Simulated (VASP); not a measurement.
# CrIr (P-6m2) in VASP: further runs

Runs on CrIr. Level: PBEsol. Tasks: single point.

All numbers are computed with VASP 6.6.1; they aren't measurements. Logs are shortened: lines on timing, memory, paths and dates and some standing lists are left out, and cuts for length are marked.

### Step 1. The cell of the first run

It takes space group P-6m2 (No. 187, hexagonal). The conventional cell has a = 2.816 Å, b = 2.816 Å, c = 3.769 Å, α = 90.00°, β = 90.00°, γ = 120.00°. Within 3.3 Å of Cr (site symmetry -6m2) lie 6 Ir at 2.49 Å and 6 Cr at 2.82 Å. Ir (site symmetry -6m2) has 6 Cr at 2.49 Å and 6 Ir at 2.82 Å within 3.3 Å.

### Step 2. Single point, PBEsol

Contents of INCAR:

```
SYSTEM = CrIr
  ALGO = Fast
  EDIFF = 1E-6
  ENCUT = 520
  GGA = PS
  ISIF = 2
  ISMEAR = 0
  LASPH = .True.
  LCHARG = .False.
  LREAL = .False.
  LWAVE = .False.
  NBANDS = 18
  NELM = 80
  PREC = Accurate
  SIGMA = 0.15
```

Contents of KPOINTS:

```
k-points
0
Gamma
  24 24 12
  0 0 0
```

Contents of POSCAR:

```
CrIr
1.0
    2.8160272276      0.0000000000      0.0000000000
   -1.4080136138      2.4387511168      0.0000000000
    0.0000000000      0.0000000000      3.7685013995
Cr Ir
1 1
Direct
    0.6666666667      0.3333333333      0.0000000000
    0.3333333333      0.6666666667      0.5000000000
```

Potentials or basis: VASP PAW PBE potentials, release 64 (Cr_pv, Ir).

Run with:

```sh
> cat potpaw_PBE.64/Cr_pv/POTCAR potpaw_PBE.64/Ir/POTCAR > POTCAR
> mpirun -np 1 vasp_std > vasp.out
```

OUTCAR:

```text
SYSTEM = CrIr
   EDIFF = 1E-6
   ENCUT = 520
   GGA = PS
   ISIF = 2
   ISMEAR = 0
   LASPH = .True.
   LREAL = .False.
   NELM = 80
   PREC = Accurate

 ion  position               nearest neighbor table
   1  0.667  0.333  0.000-   2 2.49   2 2.49   2 2.49   2 2.49   2 2.49   2 2.49
   2  0.333  0.667  0.500-   1 2.49   1 2.49   1 2.49   1 2.49   1 2.49   1 2.49

  LATTYP: Found a hexagonal cell.
 ALAT       =     2.8160272276
 C/A-ratio  =     1.3382332964

  Lattice vectors:

 A1 = (   2.8160272276,   0.0000000000,   0.0000000000)
 A2 = (  -1.4080136138,   2.4387511168,   0.0000000000)
 A3 = (   0.0000000000,   0.0000000000,   3.7685013995)

Analysis of symmetry for initial positions (statically):
=====================================================================
 Subroutine PRICEL returns:
 Original cell was already a primitive cell.

 Routine SETGRP: Setting up the symmetry group for a
 hexagonal supercell.

 Subroutine GETGRP returns: Found 12 space group operations
 (whereof 12 operations were pure point group operations)
 out of a pool of 24 trial point group operations.

The static configuration has the point symmetry D_3h.

Analysis of symmetry for dynamics (positions and initial velocities):
=====================================================================
 Subroutine PRICEL returns:
 Original cell was already a primitive cell.

 Routine SETGRP: Setting up the symmetry group for a
 hexagonal supercell.

 Subroutine GETGRP returns: Found 12 space group operations
 (whereof 12 operations were pure point group operations)
 out of a pool of 24 trial point group operations.

The dynamic configuration has the point symmetry D_3h.

 Subroutine INISYM returns: Found 12 space group operations
 (whereof 12 operations are pure point group operations),
 and found     1 'primitive' translations

----------------------------------------------------------------------------------------

                                     Primitive cell

  volume of cell :      25.8805

  direct lattice vectors                    reciprocal lattice vectors
     2.816027228  0.000000000  0.000000000     0.355110203  0.205022971  0.000000000
    -1.408013614  2.438751117  0.000000000     0.000000000  0.410045942  0.000000000
     0.000000000  0.000000000  3.768501399     0.000000000  0.000000000  0.265357471

  length of vectors
     2.816027228  2.816027228  3.768501399     0.410045942  0.410045942  0.265357471

  position of ions in fractional coordinates (direct lattice)
     0.666666667  0.333333333  0.000000000
     0.333333333  0.666666667  0.500000000

  ion indices of the primitive-cell ions
   primitive index   ion index
                 1           1
                 2           2

----------------------------------------------------------------------------------------

 KPOINTS: k-points

Automatic generation of k-mesh.
 Grid dimensions read from file:
 generate k-points for:   24   24   12

 Generating k-lattice:

  Cartesian coordinates                     Fractional coordinates (reciprocal lattice)
     0.014796258  0.008542624  0.000000000     0.041666667  0.000000000  0.000000000
     0.000000000  0.017085248  0.000000000     0.000000000  0.041666667  0.000000000
     0.000000000  0.000000000  0.022113123     0.000000000  0.000000000  0.083333333

  Length of vectors
     0.017085248  0.017085248  0.022113123

  Shift w.r.t. Gamma in fractional coordinates (k-lattice)
     0.000000000  0.000000000  0.000000000

 Subroutine IBZKPT returns following result:
 ===========================================

 Found    427 irreducible k-points:

 Following reciprocal coordinates:
            Coordinates               Weight
  0.000000  0.000000  0.000000      1.000000
  0.041667  0.000000  0.000000      6.000000
  0.083333  0.000000  0.000000      6.000000
  0.125000  0.000000  0.000000      6.000000
  0.166667 -0.000000  0.000000      6.000000
  0.208333  0.000000  0.000000      6.000000
[... 16 lines left out ...]
  0.416667  0.041667  0.000000     12.000000
  0.458333  0.041667  0.000000     12.000000
 [... further k-points ...]
   k-points           NKPTS =    427   k-points in BZ     NKDIM =    427   number of bands    NBANDS=     18
   number of dos      NEDOS =    301   number of ions     NIONS =      2
   total plane-waves  NPLWV =  16128
   dimension x,y,z NGX =    24 NGY =   24 NGZ =   28
   dimension x,y,z NGXF=    48 NGYF=   48 NGZF=   56
   ions per type =               1   1
   NGX,Y,Z   is equivalent  to a cutoff of  14.17, 14.17, 12.35 a.u.
   NGXF,Y,Z  is equivalent  to a cutoff of  28.34, 28.34, 24.70 a.u.
 SYSTEM =  CrIr
   PREC   = accura    normal or accurate (medium, high low for compatibility)
   ISTART =      0    job   : 0-new  1-cont  2-samecut
   ICHARG =      2    charge: 1-file 2-atom 10-const
   ISPIN  =      1    spin polarized calculation?
   LNONCOLLINEAR =      F non collinear calculations
   LSORBIT =      F    spin-orbit coupling
[... 19 lines left out ...]
   EFERMI_NEDOS =   21; number of points for ismear=-14 and -15
   IALGO  =     68    algorithm
   IMIX   =      4    mixing-type and parameters
     AMIX     =   0.40;   BMIX     =  1.00
     AMIX_MAG =   1.60;   BMIX_MAG =  1.00
  volume/ion in A,a.u.               =      12.94        87.33
  Fermi-wavevector in a.u.,A,eV,Ry     =   1.526946  2.885509 31.722843  2.331563
  Thomas-Fermi vector in A             =   2.634909
   LORBIT       =      0    0 simple, 1 ext, 2 COOP (PROOUT), +10 PAW based schemes
   GGA     = PS    functional components
   LHFCALC =     F    Hartree Fock is set to
   AEXX    =    0.0000 exact exchange contribution
   IVDW    =     0    specifies the selected vdW correction
   LEPSILON=     F    determine dielectric tensor
   LRPA    =     F    only Hartree local field effects (RPA)
 non-spin polarized calculation
 RMM-DIIS sequential band-by-band and
 Gauss-broadening in eV      SIGMA  =   0.15
  energy-cutoff  :      520.00
  volume of cell :       25.88
 maximum number of plane-waves:       710
 NGX is ok and might be reduce to    24
   NGX = 11   NGY = 11   NGZ = 15

 number of electron      20.9999990 magnetization

 Free energy of the ion-electron system (eV)
  ---------------------------------------------------
  ext. energy  EPLUGINS =         0.00000000
  ---------------------------------------------------
  free energy    TOTEN  =       -19.82976457 eV

  energy without entropy =      -19.80087490  energy(sigma->0) =      -19.81531974

 E-fermi :  10.3043     XC(G=0): -13.8961

 val. band max:       10.3022475392   @ k =   0.4583   0.0000   0.3333
 cond. band min:      10.3093149947   @ k =   0.0833   0.0417   0.2500
 fundamental gap:      0.0070674555
 Fermi energy:        10.3043302940

 k-point     1 :       0.0000    0.0000    0.0000
  band No.  band energies     occupation
      1     -32.6062      2.00000
      2     -32.3517      2.00000
      3     -32.3517      2.00000
      4       0.5336      2.00000
      5       3.8663      2.00000
      6       6.9060      2.00000
[... 10 lines left out ...]
     17      21.6796      0.00000
     18      25.1649      0.00000

 k-point     2 :       0.0417    0.0000    0.0000
  band No.  band energies     occupation
      1     -32.6059      2.00000
      2     -32.3565      2.00000
      3     -32.3528      2.00000
      4       0.5961      2.00000
      5       3.8993      2.00000
      6       6.8479      2.00000
[... 10 lines left out ...]
     17      21.6718      0.00000
     18      25.2539      0.00000

 k-point     3 :       0.0833    0.0000    0.0000
  band No.  band energies     occupation
      1     -32.6052      2.00000
      2     -32.3703      2.00000
      3     -32.3559      2.00000
      4       0.7810      2.00000
      5       3.9946      2.00000
      6       6.6893      2.00000
[... 10 lines left out ...]
     17      21.6465      0.00000
     18      25.4772      0.00000

 k-point     4 :       0.1250    0.0000    0.0000
  band No.  band energies     occupation
      1     -32.6041      2.00000
      2     -32.3923      2.00000
      3     -32.3609      2.00000
      4       1.0801      2.00000
      5       4.1401      2.00000
      6       6.4697      2.00000
[... 375 lines left out ...]
      4       3.4522      2.00000
      5       4.8592      2.00000
      6       5.2929      2.00000
[... 10 lines left out ...]
     17      21.5248      0.00000
     18      21.8951      0.00000

 k-point    23 :       0.4167    0.0417    0.0000
  band No.  band energies     occupation
      1     -32.6124      2.00000
      2     -32.5927      2.00000
      3     -32.4148      2.00000
      4       3.4431      2.00000
      5       4.9831      2.00000
      6       5.1306      2.00000
[... 10 lines left out ...]
     17      21.0790      0.00000
     18      21.5699      0.00000

 k-point    24 :       0.4583    0.0417    0.0000
  band No.  band energies     occupation
      1     -32.6213      2.00000
      2     -32.5922      2.00000
      3     -32.4169      2.00000
      4       3.4252      2.00000
      5       5.0483      2.00000
      6       5.0485      2.00000
[... 10 lines left out ...]
     17      20.8535      0.00000
     18      21.4761      0.00000

 [... further k-points ...]
[... 5 lines left out ...]
  --------------------------------------------------------------------------------------
  -------------------------------------------------------------------------------------
  Total       -2.3580834     -2.3580834      6.3849389     -0.0000000     -0.0000000      0.0000000
  in kB     -145.9811360   -145.9811360    395.2704196     -0.0000000     -0.0000000      0.0000000
  external PRESSURE =      34.4360492 kB  Pullay stress =       0.0000000 kB

 VOLUME and BASIS-vectors are now :
 -----------------------------------------------------------------------------
  energy-cutoff  :      520.00
  volume of cell :       25.88
      direct lattice vectors                 reciprocal lattice vectors
     2.816027228  0.000000000  0.000000000     0.355110203  0.205022971  0.000000000
    -1.408013614  2.438751117  0.000000000     0.000000000  0.410045942  0.000000000
     0.000000000  0.000000000  3.768501399     0.000000000  0.000000000  0.265357471

 POSITION                                       TOTAL-FORCE (eV/Angst)
 -----------------------------------------------------------------------------------
      1.40801      0.81292      0.00000        -0.000000      0.000000      0.000000
     -0.00000      1.62583      1.88425         0.000000     -0.000000      0.000000
 -----------------------------------------------------------------------------------
    total drift:                               -0.000000      0.000000      0.000000

  FREE ENERGIE OF THE ION-ELECTRON SYSTEM (eV)
  ---------------------------------------------------
  free  energy   TOTEN  =       -19.8297645711 eV

  energy  without entropy=      -19.8008749006  energy(sigma->0) =      -19.81531974
```

Wall time 1.8 min (1 thread of Intel Xeon Platinum 8559C (Emerald Rapids), shared host); peak memory 0.32 GiB.

What came out:

- Free energy: -19.8298 eV
- Pressure: 3.4 GPa
- Band gap on the k mesh: zero (an odd number of electrons rules out a gap without spin polarisation)

Levels at points of the mesh, in eV from the Fermi level:
```tsv
k point	band 7	band 8	band 9	band 10	band 11	band 12	band 13	band 14	band 15	band 16
(0.00, 0.00, 0.00)	-3.40	-2.18	-2.18	-0.38	-0.38	-0.12	1.61	1.61	2.52	7.35
(0.50, 0.00, 0.00)	-3.59	-2.66	-0.49	0.06	0.44	1.71	2.71	3.02	4.39	7.35
(0.00, 0.00, 0.50)	-3.88	-2.76	-2.70	-2.70	-0.62	1.34	1.34	1.41	1.41	7.35
(0.50, 0.00, 0.50)	-2.27	-2.12	-0.46	-0.18	0.48	0.96	1.67	2.43	2.74	7.35
```

Caveat: the cell stands under pressure; the PAW data sets were made with another functional, which shifts forces and pressure a little; spin-orbit coupling is left out, which moves the levels of the heavy elements; the run has no spin polarisation. Spin polarisation is off, so any magnetic state and its effect on volume and gap are missing.

### Step 3. Single point, PBEsol

Contents of INCAR:

```
PREC     = Accurate       # precision mode
ENCUT    = 520            # plane-wave cutoff, eV
EDIFF    = 1E-6           # SCF threshold, eV
ISMEAR   = 0              # smearing method
SIGMA    = 0.15           # smearing width, eV
LREAL    = False          # projectors in reciprocal space
LASPH    = True           # aspherical terms in the spheres
NELM     = 100            # most SCF steps
ALGO     = Fast           # electronic algorithm
ISIF     = 2              # what is computed and relaxed
LWAVE    = False          # write WAVECAR
LCHARG   = False          # write CHGCAR
GGA      = PS             # functional
NBANDS   = 18             # bands
```

Contents of KPOINTS:

```
regular mesh
0
Gamma
  24 24 12
```

Contents of POSCAR:

```
CrIr
1.0
    2.5102448002      0.0000000000      0.0000000000
   -1.2551224001      2.1739357667      0.0000000000
    0.0000000000      0.0000000000      4.7425315394
Cr Ir
1 1
Direct
    0.6666666667      0.3333333333      0.0000000000
    0.3333333333      0.6666666667      0.5000000000
```

Potentials or basis: VASP PAW PBE potentials, release 64 (Cr_pv, Ir).

Run with:

```sh
> cat potpaw_PBE.64/Cr_pv/POTCAR potpaw_PBE.64/Ir/POTCAR > POTCAR
> mpirun -np 1 vasp_std > vasp.out
```

Wall time 2.2 min (1 thread of Intel Xeon Platinum 8559C (Emerald Rapids), shared host); peak memory 0.31 GiB.

The run converged. Its results:

| Property | Result |
| --- | --- |
| Free energy | -19.5079 eV |
| Pressure | 10.0 GPa |
| Band gap on the k mesh | zero (an odd number of electrons rules out a gap without spin polarisation) |

Stress tensor (GPa, compression positive):
```
 37.89   0.00   0.00
  0.00  37.89   0.00
  0.00   0.00 -45.66
```

Levels at points of the mesh, in eV from the Fermi level:
```
           k point  band 7  band 8  band 9  band 10  band 11  band 12  band 13  band 14
(0.00, 0.00, 0.00)   -3.69   -2.67   -1.49    -0.32    -0.32     0.05     0.05     1.57
(0.50, 0.00, 0.00)   -2.11   -2.04   -1.58    -1.01     1.52     2.60     2.75     3.60
(0.00, 0.00, 0.50)   -3.72   -3.72   -2.17    -0.65    -0.65     0.69     0.69     1.35
(0.50, 0.00, 0.50)   -3.04   -1.00    0.06     0.62     0.63     2.63     2.64     2.72
```

Caveat: the cell stands under pressure; the PAW data sets were made with another functional, which shifts forces and pressure a little; spin-orbit coupling is left out, which moves the levels of the heavy elements; the run has no spin polarisation.

### Step 4. Single point, PBEsol

Contents of INCAR:

```
SYSTEM = CrIr
PREC = Accurate
ENCUT = 520
EDIFF = 1E-6
ISMEAR = 0
SIGMA = 0.15
LREAL = .False.
LASPH = .True.
NELM = 80
ALGO = Fast
ISIF = 2
LWAVE = .False.
LCHARG = .False.
GGA = PS
NBANDS = 18
```

Contents of KPOINTS:

```
Automatic mesh
0
Gamma
  24 24 12
  0 0 0
```

Contents of POSCAR:

```
CrIr
1.0
    2.7427141623      0.0000000000      0.0000000000
   -1.3713570812      2.3752601398      0.0000000000
    0.0000000000      0.0000000000      3.9726589427
Cr Ir
1 1
Direct
    0.6666666667      0.3333333333      0.0000000000
    0.3333333333      0.6666666667      0.5000000000
```

Run with:

```sh
> cat potpaw_PBE.64/Cr_pv/POTCAR potpaw_PBE.64/Ir/POTCAR > POTCAR
> mpirun -np 1 vasp_std > vasp.out
```

Wall time 2.8 min (1 thread of Intel Xeon Platinum 8559C (Emerald Rapids), shared host); peak memory 0.31 GiB.

The run converged. Its results:

```
Free energy            : -20.2135 eV
Pressure               : -2.5 GPa
Band gap on the k mesh : zero (an odd number of electrons rules out a gap without spin polarisation)
```

Stress tensor (GPa, compression positive):
```
-13.52   0.00   0.00
  0.00 -13.52   0.00
  0.00   0.00  19.43
```

Levels at points of the mesh, in eV from the Fermi level:
```
           k point  band 9  band 10  band 11  band 12  band 13  band 14
(0.00, 0.00, 0.00)   -1.66    -0.64    -0.29    -0.29     1.45     1.61
(0.50, 0.00, 0.00)   -0.81    -0.29     0.95     1.93     2.47     3.36
(0.00, 0.00, 0.50)   -2.11    -2.11    -0.94     1.11     1.11     1.31
(0.50, 0.00, 0.50)   -0.07    -0.06     0.54     1.23     1.89     2.72
```

Caveat: the PAW data sets were made with another functional, which shifts forces and pressure a little; spin-orbit coupling is left out, which moves the levels of the heavy elements; the run has no spin polarisation. Spin polarisation is off, so any magnetic state and its effect on volume and gap are missing.

### Step 5. Single point, PBEsol

Contents of INCAR:

```
PREC = Accurate
ENCUT = 520
EDIFF = 1E-6
ISMEAR = 0
SIGMA = 0.15
LREAL = False
LASPH = True
NELM = 60
ALGO = Fast
ISIF = 2
LWAVE = False
LCHARG = True
GGA = PS
LELF = True
LVHAR = True
NBANDS = 18
```

Contents of KPOINTS:

```
Automatic mesh
0
Gamma
  24 24 12
```

Contents of POSCAR:

```
CrIr
1.0
    2.5841175353      0.0000000000      0.0000000000
   -1.2920587677      2.2379114320      0.0000000000
    0.0000000000      0.0000000000      4.4752556945
Cr Ir
1 1
Direct
    0.6666666667      0.3333333333      0.0000000000
    0.3333333333      0.6666666667      0.5000000000
```

Run with:

```sh
> cat potpaw_PBE.64/Cr_pv/POTCAR potpaw_PBE.64/Ir/POTCAR > POTCAR
> mpirun -np 1 vasp_std > vasp.out
```

Wall time 3 min (1 thread of Intel Xeon Platinum 8559C (Emerald Rapids), shared host); peak memory 0.31 GiB.

Results (log left out):

```
Free energy            : -20.1236 eV
Pressure               : -0.7 GPa
Band gap on the k mesh : zero (an odd number of electrons rules out a gap without spin polarisation)
```

Stress tensor (GPa, compression positive):
```
 14.73   0.00   0.00
  0.00  14.73   0.00
  0.00   0.00 -31.49
```

Levels at points of the mesh, in eV from the Fermi level:
| k point | band 6 | band 7 | band 8 | band 9 | band 10 | band 11 | band 12 | band 13 | band 14 | band 15 |
| --- | --- | --- | --- | --- | --- | --- | --- | --- | --- | --- |
| (0.00, 0.00, 0.00) | -3.52 | -3.52 | -2.04 | -0.66 | -0.50 | -0.50 | -0.31 | -0.31 | 1.54 | 1.54 |
| (0.50, 0.00, 0.00) | -4.35 | -2.09 | -2.05 | -1.66 | -1.04 | 1.78 | 2.07 | 2.37 | 3.59 | 5.65 |
| (0.00, 0.00, 0.50) | -4.35 | -3.59 | -3.59 | -1.76 | -1.02 | -1.02 | 0.69 | 0.69 | 1.24 | 1.24 |
| (0.50, 0.00, 0.50) | -4.32 | -2.74 | -1.28 | 0.05 | 0.44 | 0.60 | 2.14 | 2.34 | 2.76 | 2.88 |

Caveat: the PAW data sets were made with another functional, which shifts forces and pressure a little; spin-orbit coupling is left out, which moves the levels of the heavy elements; the run has no spin polarisation.

### Step 6. Summary

| cell | gap on the mesh (eV) | pressure (GPa) |
| --- | --- | --- |
| a = 2.816, b = 2.816, c = 3.769 Å, angles 90.0, 90.0, 120.0°, 2 atoms | none | 3.4 |
| a = 2.510, b = 2.510, c = 4.743 Å, angles 90.0, 90.0, 120.0°, 2 atoms | none | 10.0 |
| a = 2.743, b = 2.743, c = 3.973 Å, angles 90.0, 90.0, 120.0°, 2 atoms | none | -2.5 |
| a = 2.584, b = 2.584, c = 4.475 Å, angles 90.0, 90.0, 120.0°, 2 atoms | none | -0.7 |

Alike in all rows: task single point; level PBEsol; potentials or basis VASP PAW PBE potentials, release 64 (Cr_pv, Ir); no spin polarisation; k mesh 24 × 24 × 12; cutoff (eV) 520; smearing gaussian 0.15 eV.

Caveats: the PAW data sets were made with another functional, which shifts forces and pressure a little; spin-orbit coupling is left out, which moves the levels of the heavy elements; the run has no spin polarisation; the cell stands under pressure (at least some runs).

Absolute energies hang on the potentials; compare differences alone.
